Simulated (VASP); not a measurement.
Consider the following.

```yaml
crystal:
  lattice:
    - [0.00000, 3.16418, 3.16418]
    - [3.16418, 0.00000, 3.16418]
    - [3.16418, 3.16418, 0.00000]
  atoms:
    - { symbol: Mg, position: [0.25000, 0.25000, 0.25000] }
    - { symbol: Mg, position: [0.75000, 0.75000, 0.75000] }
    - { symbol: Si, position: [0.00000, 0.00000, 0.00000] }
```

Computed with r2SCAN meta-GGA, VASP's PBE PAW potentials (set 64) (plane waves; VASP). Run with 400 eV cut-off, 7×7×7 Γ-centred mesh, tetrahedra with Blöchl corrections, potentials Mg Si.

### Question
Give the energies of bands 2 to 7 at the high-symmetry points, in eV from the valence-band maximum.

### Answer

```tsv
band	Γ	X	U	L	W
2	0.00	-4.57	-4.13	-4.93	-3.70
3	0.00	-2.05	-3.55	-0.74	-3.70
4	0.00	-2.05	-1.71	-0.74	-2.76
5	2.52	0.44	1.00	1.76	2.98
6	2.85	0.76	3.37	2.83	4.01
7	2.85	8.71	6.35	2.83	4.01
```

The gap is indirect, 0.44 eV, from the valence maximum at Γ to the conduction minimum at X.

Measured: gap 0.77 eV (computed value off by -0.33 eV), as given by Byungki Ryu et al., Journal of the Korean Physical Society (2019), arXiv:1905.06140.

The compound is Mg2Si in the antifluorite structure. It was relaxed first.
